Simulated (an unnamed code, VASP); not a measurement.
# CuI: VASP beside the unnamed code

One calculation is typed for both programs; each brings its own data sets. How far apart do they land? The cell is taken from a series of runs on this material, whose earlier steps may have relaxed, scaled, displaced or heated it; both programs get it as it stands.

Calculated with the unnamed code; plane waves, with VASP 6.6.1 beside it; HSE06.

## 1. Set-up

It takes space group F-43m (No. 216, cubic). Conventional cell: a = 6.032 Å, b = 6.032 Å, c = 6.032 Å, α = 90.00°, β = 90.00°, γ = 90.00°. Cu has 4 I at 2.61 Å nearest. Nearest to I lie 4 Cu at 2.61 Å. Farther neighbours and most contacts between anions are not listed.

## 2. The unnamed code: single point, HSE06

The unnamed code runs on its default PAW (the set named soft_2) files.

A single point takes one fixed geometry, so differences don't come from the geometry; what else differs is listed under the comparison.

input.yaml reads:

```yaml
crystal:
  lattice:
    - [0.0, 3.016, 3.016]
    - [3.016, 0.0, 3.016]
    - [3.016, 3.016, 0.0]
  atoms:
    - { symbol: Cu, position: [0.25, 0.25, 0.25] }
    - { symbol: I, position: [0.0, 0.0, 0.0] }
kpoints:
  mp_grid: { grid: [6, 6, 6] }
  band_path:
    path:
      - [0.0, 0.0, 0.0]
      - [-0.5, -0.5, 0.0]
      - [-0.375, -0.375, 0.25]
      - [-0.375, 0.0, 0.375]
      - [0.0, 0.0, 0.5]
      - [-0.5, -0.25, 0.25]
    npoints: 1
hamiltonian:
  xc: hse06
scf:
  occupations: { method: gaussian, width: 0.02 }
  n_extra_bands: 5
output:
  eigenvalues: true
  populations: true
  write_density: true
  write_potential: true
  elf: true
  volumetric_format: npy
```

The run is started by

```console
> dft run input.yaml --threads 8 --pin off --max-ram 16384MiB --backend cpu --events-out ev --progress --plain --runs-dir out
```

Numbers of over 12 decimals in the logs are rounded to 6 here.

Output:

```text
scf.n_extra_bands = 5 over 18 filled bands (N_el = 36.0): the run solves 23 bands
Engine: dft, aarch64-unknown-linux-gnu
Pseudopotentials: kind: paw
Pseudopotential: Cu, paw, valence charge 19, recommended cutoff 420 eV (normal), Cu.paw
Pseudopotential: I, paw, valence charge 17, recommended cutoff 420 eV (normal), I.paw
Functional definition: HSE06
  parameter a = 0.25
  parameter omega = 0.11/bohr
  exchange = pbe_x - a*pbe_x_sr(omega) + a*exact_x_sr(omega)
  correlation = pbe_c
Crystal: 2 atoms, lattice volume = 54.869 Å³
Basis set: ecut = 420 eV, 1067 PW (Γ)
Bands: 23, of which v1, the nominal top of the filled ones, is band 18 counted from 1 (17 counted from 0)
Symmetry: 24 space group operations
Space group: F-43m (ITA 216), of the structure as read, at distance tolerance 3.8e-5 Å
k-points: 16 of 216 (time reversal used)
Non-local potential: Cu, projectors of the file, l = 0: 3, l = 1: 2, l = 2: 3, l = 3: 1
Non-local potential: I, projectors of the file, l = 0: 2, l = 1: 2, l = 2: 2, l = 3: 2
PAW form: soft (Blöchl's): semilocal exchange-correlation on the pseudo side does not see the compensation charge
PAW frozen core: Cu, regenerated for the run's functional, and the local potential with it (the file was generated under x = pbe(κ = 0.804, μ = 0.219515), c = pbe(β = 0.066725))
PAW frozen core: I, regenerated for the run's functional, and the local potential with it (the file was generated under x = pbe(κ = 0.804, μ = 0.219515), c = pbe(β = 0.066725))
PAW one-centre angular grid: Cu, 590 points (default); XC on 64 Gauss nodes
PAW one-centre angular grid: I, 590 points (default); XC on 96 Gauss nodes
Initial density: superposition of atomic densities (neutral atoms: chi_scale 0, normalization atom), corrected by the library's trained network
Initial wavefunctions: pseudopotential atomic-orbital guess
Functional: x = pbe(κ = 0.804, μ = 0.219515), c = pbe(β = 0.066725), warm-up for x = pbe(κ = 0.804, μ = 0.219515) + 0.25 (exact − pbe) at short range (hse, ω = 0.207870 Å⁻¹), c = pbe(β = 0.066725); HSE06 as pw.x's `hse` composes it (authors' and Libxc's form: `xc: wpbeh`)
SCF iter   1: F=—  HF=-14138.360509 eV  |F-HF|=—  |Δ(HF+E_count)|=         —  Δρ=6.39e-4  dr2=3.44e-4  ethr=1.77e-3  ⟨swp⟩=9.8  Hψ=1709  notcnv=0
preconditioner: auto → none  [insulator: Δε(μ)=1.167 eV  Ē_g=9.754 eV  σ=0.020 eV  W_gap=1.00  n_scr=14 (ndim 8)  ℏωp=21.3 eV  f_vac=0.177  D(μ)=0.00/eV (n_scr^D=0)]
iter 2 solved again at ethr=5.33e-8 eV; its pass at ethr=9.57e-7 eV (dr2=1.92e-5 eV) is discarded
SCF iter   2: F=-14138.360864 eV  HF=-14138.360832 eV  |F-HF|=3.14e-5  |Δ(HF+E_count)|=   3.24e-4  Δρ=2.27e-4  dr2=1.91e-5  ethr=5.33e-8  ⟨swp⟩=2.1  Hψ=1998  notcnv=0
SCF 1 stopped early in 2 iterations: F = -14138.360864 eV  dr2 = 1.91e-5
  greatest PAW one-centre occupation: 1.000 electrons in one spin orbital (limit 2), on the Cu atom at site 0 (counted from 0), in its partial waves of l = 0
Initial density: handed on by an earlier stage of this run
Initial wavefunctions: those handed on with the density
Functional: x = pbe(κ = 0.804, μ = 0.219515) + 0.25 (exact − pbe) at short range (hse, ω = 0.207870 Å⁻¹), c = pbe(β = 0.066725); HSE06 as pw.x's `hse` composes it (authors' and Libxc's form: `xc: wpbeh`)
Exchange kernel: α = 0.2500, screened, ω = 0.2079 Å⁻¹, Wigner–Seitz truncation, v(0) = 1046.8220 eV·Å³, q-mesh 6×6×6, nearest image of the exchange supercell L = 25.59 Å, pair-density grid 18×18×18, without the augmentation charges, whose exchange is taken in its separable form by FFT convolution over the k-point mesh (sized by the pseudopotential files, 24×24×24 at the most), smooth part of the exact exchange by density-matrix convolution
Frozen-core exchange: fock
SCF iter   1: F=—  HF=-14142.513922 eV  |F-HF|=—  |Δ(HF+E_count)|=         —  Δρ=3.27e-2  dr2=3.97e-1  ethr=5.32e-7  ⟨swp⟩=6.6  Hψ=1802  notcnv=0
preconditioner: auto → none  [insulator: Δε(μ)=2.874 eV  Ē_g=11.968 eV  σ=0.020 eV  W_gap=1.00  n_scr=14 (ndim 8)  ℏωp=21.3 eV  f_vac=0.175  D(μ)=0.00/eV (n_scr^D=0)]
SCF iter   2: F=—  HF=-14142.525237 eV  |F-HF|=—  |Δ(HF+E_count)|=   1.13e-2  Δρ=2.78e-2  dr2=3.00e-1  ethr=5.32e-7  ⟨swp⟩=6.2  Hψ=1541  notcnv=0
SCF iter   3: F=—  HF=-14142.432352 eV  |F-HF|=—  |Δ(HF+E_count)|=   9.29e-2  Δρ=5.74e-3  dr2=1.36e-2  ethr=5.32e-7  ⟨swp⟩=6.0  Hψ=1442  notcnv=0
SCF iter   4: F=—  HF=-14142.444789 eV  |F-HF|=—  |Δ(HF+E_count)|=   1.24e-2  Δρ=2.69e-3  dr2=2.79e-3  ethr=5.32e-7  ⟨swp⟩=4.0  Hψ=1293  notcnv=0
SCF iter   5: F=—  HF=-14142.444277 eV  |F-HF|=—  |Δ(HF+E_count)|=   5.12e-4  Δρ=1.55e-4  dr2=4.16e-5  ethr=5.32e-7  ⟨swp⟩=4.1  Hψ=1053  notcnv=0
SCF iter   6: F=—  HF=-14142.444511 eV  |F-HF|=—  |Δ(HF+E_count)|=   2.33e-4  Δρ=2.33e-4  dr2=3.36e-5  ethr=3.56e-8  ⟨swp⟩=4.0  Hψ=1096  notcnv=0
SCF iter   7: F=-14142.444499 eV  HF=-14142.444499 eV  |F-HF|=3.20e-7  |Δ(HF+E_count)|=   1.14e-5  Δρ=2.90e-5  dr2=1.29e-6  ethr=3.56e-8  ⟨swp⟩=4.0  Hψ=846  notcnv=0
SCF 2 stopped early in 7 iterations: F = -14142.444499 eV  dr2 = 1.29e-6
  greatest PAW one-centre occupation: 1.000 electrons in one spin orbital (limit 2), on the Cu atom at site 0 (counted from 0), in its partial waves of l = 1
hybrid outer 1: dexx = +1.541e-2 eV, tail = 9.69e-5 eV
Exchange kernel: α = 0.2500, screened, ω = 0.2079 Å⁻¹, Wigner–Seitz truncation, v(0) = 1046.8220 eV·Å³, q-mesh 6×6×6, nearest image of the exchange supercell L = 25.59 Å, pair-density grid 18×18×18, without the augmentation charges, whose exchange is taken in its separable form by FFT convolution over the k-point mesh (sized by the pseudopotential files, 24×24×24 at the most), smooth part of the exact exchange by density-matrix convolution
Frozen-core exchange: fock
SCF iter   1: F=—  HF=-14142.444347 eV  |F-HF|=—  |Δ(HF+E_count)|=         —  Δρ=1.09e-4  dr2=3.08e-6  ethr=1.35e-6  ⟨swp⟩=3.3  Hψ=810  notcnv=0
preconditioner: auto → none  [insulator: Δε(μ)=2.661 eV  Ē_g=11.600 eV  σ=0.020 eV  W_gap=1.00  n_scr=14 (ndim 8)  ℏωp=21.3 eV  f_vac=0.181  D(μ)=0.00/eV (n_scr^D=0)]
iter 2 solved again at ethr=5.78e-10 eV; its pass at ethr=8.25e-9 eV (dr2=2.08e-7 eV) is discarded
SCF iter   2: F=—  HF=-14142.444348 eV  |F-HF|=—  |Δ(HF+E_count)|=   7.66e-7  Δρ=2.70e-5  dr2=3.22e-7  ethr=5.78e-10  ⟨swp⟩=2.2  Hψ=1730  notcnv=0  defer=3
SCF iter   3: F=—  HF=-14142.444348 eV  |F-HF|=—  |Δ(HF+E_count)|=   7.43e-9  Δρ=1.76e-5  dr2=2.09e-7  ethr=5.78e-10  ⟨swp⟩=3.0  Hψ=806  notcnv=0
SCF iter   4: F=-14142.444348 eV  HF=-14142.444348 eV  |F-HF|=1.27e-8  |Δ(HF+E_count)|=   3.56e-7  Δρ=3.48e-6  dr2=1.34e-8  ethr=4.01e-10  ⟨swp⟩=3.8  Hψ=813  notcnv=0
SCF 3 converged in 4 iterations: F = -14142.444348 eV  dr2 = 1.34e-8
hybrid outer 2: dexx = +5.472e-7 eV, tail = 1.01e-7 eV, Δε = 6.48e-3 eV (about 3.32e-4 eV left of the loop's levels)
NSCF: frozen V_eff on 6 k-points
hybrid SCF converged: 2 outer / 11 inner (+2 warm-up), last move |dexx| = 5.47e-7 eV, tail = 1.01e-7 eV
Stability not checked: this state was not tested for a lower state beside it, because the functional holds exact exchange (a hybrid, or Hartree-Fock), whose exchange loop this test does not read (fock_operator; see scf.lower_state_search)
Free energy (F): -14142.444348 eV
Frozen-core exchange: fock
Harris-Foulkes:  -14142.444348 eV  (|F-HF|=1.27e-8)
Internal energy: -14142.444348 eV  (E = F + TS)
E sigma→0 (E₀):  -14142.444348 eV
Fermi energy:    8.740703 eV
--- Per-component energies (eV) ---
  E_band       = -954.644790
  E_kinetic    = 490.271169
  E_local      = -7612.304874  (includes V_loc(G=0)·N_el)
  E_nonlocal   = 324.008639
  E_hartree    = 3551.719548
  E_xc         = -173.019104
  E_vxc        = -192.239922  (∫ρ·V_xc dr)
  E_exx        = -159.841964  (= α·E_x^exact, valence–valence)
  E_paw        = -6387.214613  (= ΣΔE_a)
  E_vpaw       = -748.131758  (= ΣTr[D̂ρ^β])
  E_aug_tail   = 0.000240  (compensation charges beyond the density's cutoff)
  E_ewald      = -4175.480603
  E_core_change = -0.582787  (= ΣΔE_core)
  E_smearing   = -0.000000  (= −TS)
  E_closure    = -0.000000  (closes the sum)
  Σ components = -14142.444348   (vs F -14142.444348, Δ=0.00e0)
--- Band table (eV; the first three rows and the last of 16) ---
  k-point 0: bands = [... 14 lower, 4.8430, 7.4097, 7.4097, 7.4097, 10.0714, 13.7217, 13.7217, 13.7217, ... 1 higher]
  k-point 1: bands = [... 14 lower, 4.8342, 6.3333, 7.1774, 7.1774, 10.9903, 13.7154, 14.0994, 14.0994, ... 1 higher]
  k-point 2: bands = [... 14 lower, 4.8434, 5.2566, 6.7542, 6.7542, 11.1483, 14.3344, 14.3344, 15.3571, ... 1 higher]
  k-point 15: bands = [... 14 lower, 4.8997, 4.9600, 5.1891, 5.6219, 12.4918, 12.8462, 16.0915, 16.1149, ... 1 higher]
--- Löwdin populations: 2 sites ---
  site symbol       q [e]
     0     Cu     18.5234
     1      I     17.3330
  spilling = 0.003989 (of n_electrons = 36.000000)
```

Run time: 40 s. Hardware: 8 threads of Arm Neoverse N1, shared host; peak memory 2 GiB.

Reading the cycles: dr2 is the Hartree energy of the density residual (eV), the measure of convergence; HF is the Harris–Foulkes estimate of the energy, which meets the free energy F at convergence.

## 3. VASP: single point, HSE06

The same cell, functional, mesh and smearing now go to VASP, with its own data sets.

Lines of VASP's logs that name or quote its potential files are left out.

The run reads the wave functions of an earlier VASP run, which isn't shown here.

INCAR reads:

```
SYSTEM = CuI
PREC = Accurate
ENCUT = 400
EDIFF = 1E-06
NELM = 100
ISMEAR = 0
SIGMA = 0.02
LREAL = .FALSE.
ALGO = Normal
LHFCALC = .TRUE.
AEXX = 0.25
GGA = PE
HFSCREEN = 0.208
LASPH = .TRUE.
NBANDS = 15
PRECFOCK = Fast
LORBIT = 11
LWAVE = .FALSE.
LCHARG = .FALSE.
KPAR = 8
ISIF = 2
```

POSCAR reads:

```
CuI
1.0
    0.0000000000      3.0160000000      3.0160000000
    3.0160000000      0.0000000000      3.0160000000
    3.0160000000      3.0160000000      0.0000000000
Cu I
1 1
Direct
    0.2500000000      0.2500000000      0.2500000000
    0.0000000000      0.0000000000      0.0000000000
```

KPOINTS reads:

```
Automatic mesh
0
Gamma
6 6 6
0 0 0
```

PAW data sets: Cu and I (PBE family, release 64).

The run is started by

```console
> mpirun -np 8 vasp_std
```

Output:

```text
[banner, memory and clock lines left out]
running    8 mpi-ranks, on    1 nodes
 distrk:  each k-point on    1 cores,    8 groups
 distr:  one band on    1 cores,    1 groups

 POSCAR found type information on POSCAR CuI
 POSCAR found :  2 types and       2 ions
|                                                                             |
|           W    W    AA    RRRRR   N    N  II  N    N   GGGG   !!!           |
|           W    W   A  A   R    R  NN   N  II  NN   N  G    G  !!!           |
|           W    W  A    A  R    R  N N  N  II  N N  N  G       !!!           |
|           W WW W  AAAAAA  RRRRR   N  N N  II  N  N N  G  GGG   !            |
|           WW  WW  A    A  R   R   N   NN  II  N   NN  G    G                |
|           W    W  A    A  R    R  N    N  II  N    N   GGGG   !!!           |
|                                                                             |
|     For optimal performance we recommend to set                             |
|       NCORE = 2 up to number-of-cores-per-socket                            |
|     NCORE specifies how many cores store one orbital (NPAR=cpu/NCORE).      |
|     This setting can greatly improve the performance of VASP for DFT.       |
|     The default, NCORE=1 might be grossly inefficient on modern             |
|     multi-core architectures or massively parallel machines. Do your        |
|     Unfortunately you need to use the default for GW and RPA                |
|     calculations (for HF NCORE is supported but not extensively tested      |
|     yet).                                                                   |
|                                                                             |

 LDA part: xc-table for (Slater+PW92), standard interpolation
 found WAVECAR, reading the header
 POSCAR, INCAR and KPOINTS ok, starting setup
 FFT: planning ... GRIDC
 FFT: planning ... GRID_SOFT
 FFT: planning ... GRID
 reading WAVECAR
 the WAVECAR file was read successfully
 initial charge from wavefunction
 entering main loop
       N       E                     dE             d eps       ncg     rms          rms(c)
DAV:   1    -0.651368332548E+01   -0.65137E+01   -0.73386E-01   713   0.325E+01    0.294E+00
DAV:   2    -0.643889185937E+01    0.74791E-01   -0.59257E-01   585   0.288E+01    0.268E+00
DAV:   3    -0.644953171473E+01   -0.10640E-01   -0.37063E-02   727   0.225E+00    0.168E+00
DAV:   4    -0.644861862131E+01    0.91309E-03   -0.62087E-03   571   0.288E+00    0.102E+00
DAV:   5    -0.644858214853E+01    0.36473E-04   -0.12397E-03   754   0.812E-01    0.708E-01
DAV:   6    -0.644855911925E+01    0.23029E-04   -0.71874E-05   757   0.221E-01    0.422E-01
DAV:   7    -0.644854577386E+01    0.13345E-04   -0.17395E-05   755   0.119E-01    0.239E-01
DAV:   8    -0.644854273324E+01    0.30406E-05   -0.23639E-06   550   0.119E-02    0.139E-01
DAV:   9    -0.644854184907E+01    0.88417E-06   -0.67490E-07   408   0.174E-02
   1 F= -.64485418E+01 E0= -.64485418E+01  d E =-.616021E-34
```

Parts of OUTCAR (step 3):

```text
ion  position               nearest neighbor table
   1  0.250  0.250  0.250-   2 2.61   2 2.61   2 2.61   2 2.61
   2  0.000  0.000  0.000-   1 2.61   1 2.61   1 2.61   1 2.61

  LATTYP: Found a face centered cubic cell.
 ALAT       =     6.0320000000

 Subroutine GETGRP returns: Found 24 space group operations
 (whereof 24 operations were pure point group operations)

The static configuration has the point symmetry T_d .

 Found     16 irreducible k-points:

   k-points           NKPTS =     16   k-points in BZ     NKDIM =    216   number of bands    NBANDS=     15

   dimension x,y,z NGX =    28 NGY =   28 NGZ =   28
   dimension x,y,z NGXF=    56 NGYF=   56 NGZF=   56

   ENCUT  =  400.0 eV  29.40 Ry    5.42 a.u.   6.96  6.96  6.96*2*pi/ulx,y,z

   NELECT =      18.0000    total number of electrons

 k-points in reciprocal lattice and weights: Automatic mesh
   0.00000000  0.00000000  0.00000000       0.005
   0.16666667  0.00000000  0.00000000       0.037
   0.33333333  0.00000000  0.00000000       0.037
   0.50000000  0.00000000  0.00000000       0.019
   0.16666667  0.16666667  0.00000000       0.028
   0.33333333  0.16666667  0.00000000       0.111
   0.50000000  0.16666667  0.00000000       0.111
  -0.33333333  0.16666667  0.00000000       0.111
  -0.16666667  0.16666667  0.00000000       0.056
[...]
-0.33333333  0.33333333  0.16666667       0.111
  -0.33333333  0.50000000  0.16666667       0.056

  exchange ACFDT corr.  =         0.00000000  see jH, gK, PRB 81, 115126

 average (electrostatic) potential at core
       1 -57.9808       2 -88.5549

 E-fermi :   3.8208

 k-point     1 :       0.0000    0.0000    0.0000
  band No.  band energies     occupation
    ...
      5       1.1014      2.00000
      6       1.1014      2.00000
      7       3.6534      2.00000
      8       3.6534      2.00000
      9       3.6534      2.00000
     10       6.2601      0.00000
     11       9.9234      0.00000
     12       9.9234      0.00000
     13       9.9234      0.00000
     14      13.5381      0.00000
    ...

 k-point     2 :       0.1667    0.0000    0.0000
  band No.  band energies     occupation
    ...
      5       1.0923      2.00000
      6       1.0924      2.00000
      7       2.5784      2.00000
      8       3.4212      2.00000
      9       3.4212      2.00000
     10       7.1872      0.00000
     11       9.9261      0.00000
     12      10.2995      0.00000
     13      10.2995      0.00000
     14      13.8503      0.00000
    ...

 k-point     3 :       0.3333    0.0000    0.0000
  band No.  band energies     occupation
    ...
      5       1.1015      2.00000
      6       1.1015      2.00000
      7       1.5112      2.00000
      8       2.9983      2.00000
      9       2.9983      2.00000
     10       7.3539      0.00000
     11      10.5362      0.00000
     12      10.5362      0.00000
     13      11.5776      0.00000
     14      13.8375      0.00000
    ...

  Total        0.2456259      0.2456259      0.2456259      0.0000000     -0.0000000      0.0000000
  in kB        7.1723369      7.1723369      7.1723369      0.0000000     -0.0000000      0.0000000
  external PRESSURE =       7.1723369 kB  Pullay stress =       0.0000000 kB

  energy-cutoff  :      400.00
  volume of cell :       54.87
      direct lattice vectors                 reciprocal lattice vectors
     0.000000000  3.016000000  3.016000000    -0.165782493  0.165782493  0.165782493
     3.016000000  0.000000000  3.016000000     0.165782493 -0.165782493  0.165782493
     3.016000000  3.016000000  0.000000000     0.165782493  0.165782493 -0.165782493

 POSITION                                       TOTAL-FORCE (eV/Angst)
 -----------------------------------------------------------------------------------
      1.50800      1.50800      1.50800        -0.000000     -0.000000      0.000000
      0.00000      0.00000      0.00000         0.000000      0.000000     -0.000000
 -----------------------------------------------------------------------------------
    total drift:                                0.000099      0.000028      0.000064

  FREE ENERGIE OF THE ION-ELECTRON SYSTEM (eV)
  ---------------------------------------------------
  free  energy   TOTEN  =        -6.4485418491 eV

  energy  without entropy=       -6.4485418491  energy(sigma->0) =       -6.44854185

 total charge
# of ion       s       p       d       tot
------------------------------------------
    1        0.300   0.261   9.419   9.980
    2        1.489   2.874   0.046   4.409
--------------------------------------------------
tot          1.790   3.135   9.464  14.389

[... 3 further parts left out ...]
```

The run ends at a pressure of 0.72 GPa.

## 4. Differences

Known differences besides the potentials themselves: exact exchange at q = 0 is treated differently, which shows on coarse meshes; VASP keeps PBE cores, the unnamed code makes them for the functional; the data sets hold 36 valence electrons in the unnamed code (on its default PAW (the set named soft_2) files) and 18 in VASP; the cutoff is 420 eV in the unnamed code and 400 eV in VASP; VASP takes a coarser grid for exact exchange (PRECFOCK = Fast). Total energies have different zeros and are not compared.

Compared:

```
              quantity  unnamed  VASP  difference
gap on the k mesh (eV)   2.662  2.607      +0.055
```

A gap on the mesh is an upper bound, since the band edges may lie between its points.

## 5. Results

| Property | Result |
| --- | --- |
| difference in gap on the k mesh (single point, HSE06) | 0.055 eV |

The difference in gap on the k mesh is 0.055 eV (single point, HSE06), within the 0.08 eV picked in this series as the mark of a large difference. The data sets hold unlike numbers of valence electrons (36 in the unnamed code and 18 in VASP), so part of the differences may come from the potentials. How closely two codes agree says nothing of how well the functional describes the real material.

[Lines on the potential files, build, host, timing and source positions are cut from VASP's logs without a mark.]

[Logs are printed without paths, hosts, clocks, repeated set-up lines and the standing remarks that a program may print on its own settings, such as how far it seeks lower states.]

[Hosts, paths, dates, database ids (printed as entryN), source tags and the programs' standing remarks are cut or masked in the printed files.]

[VASP runs that did not converge can be left out without a line of their own.]
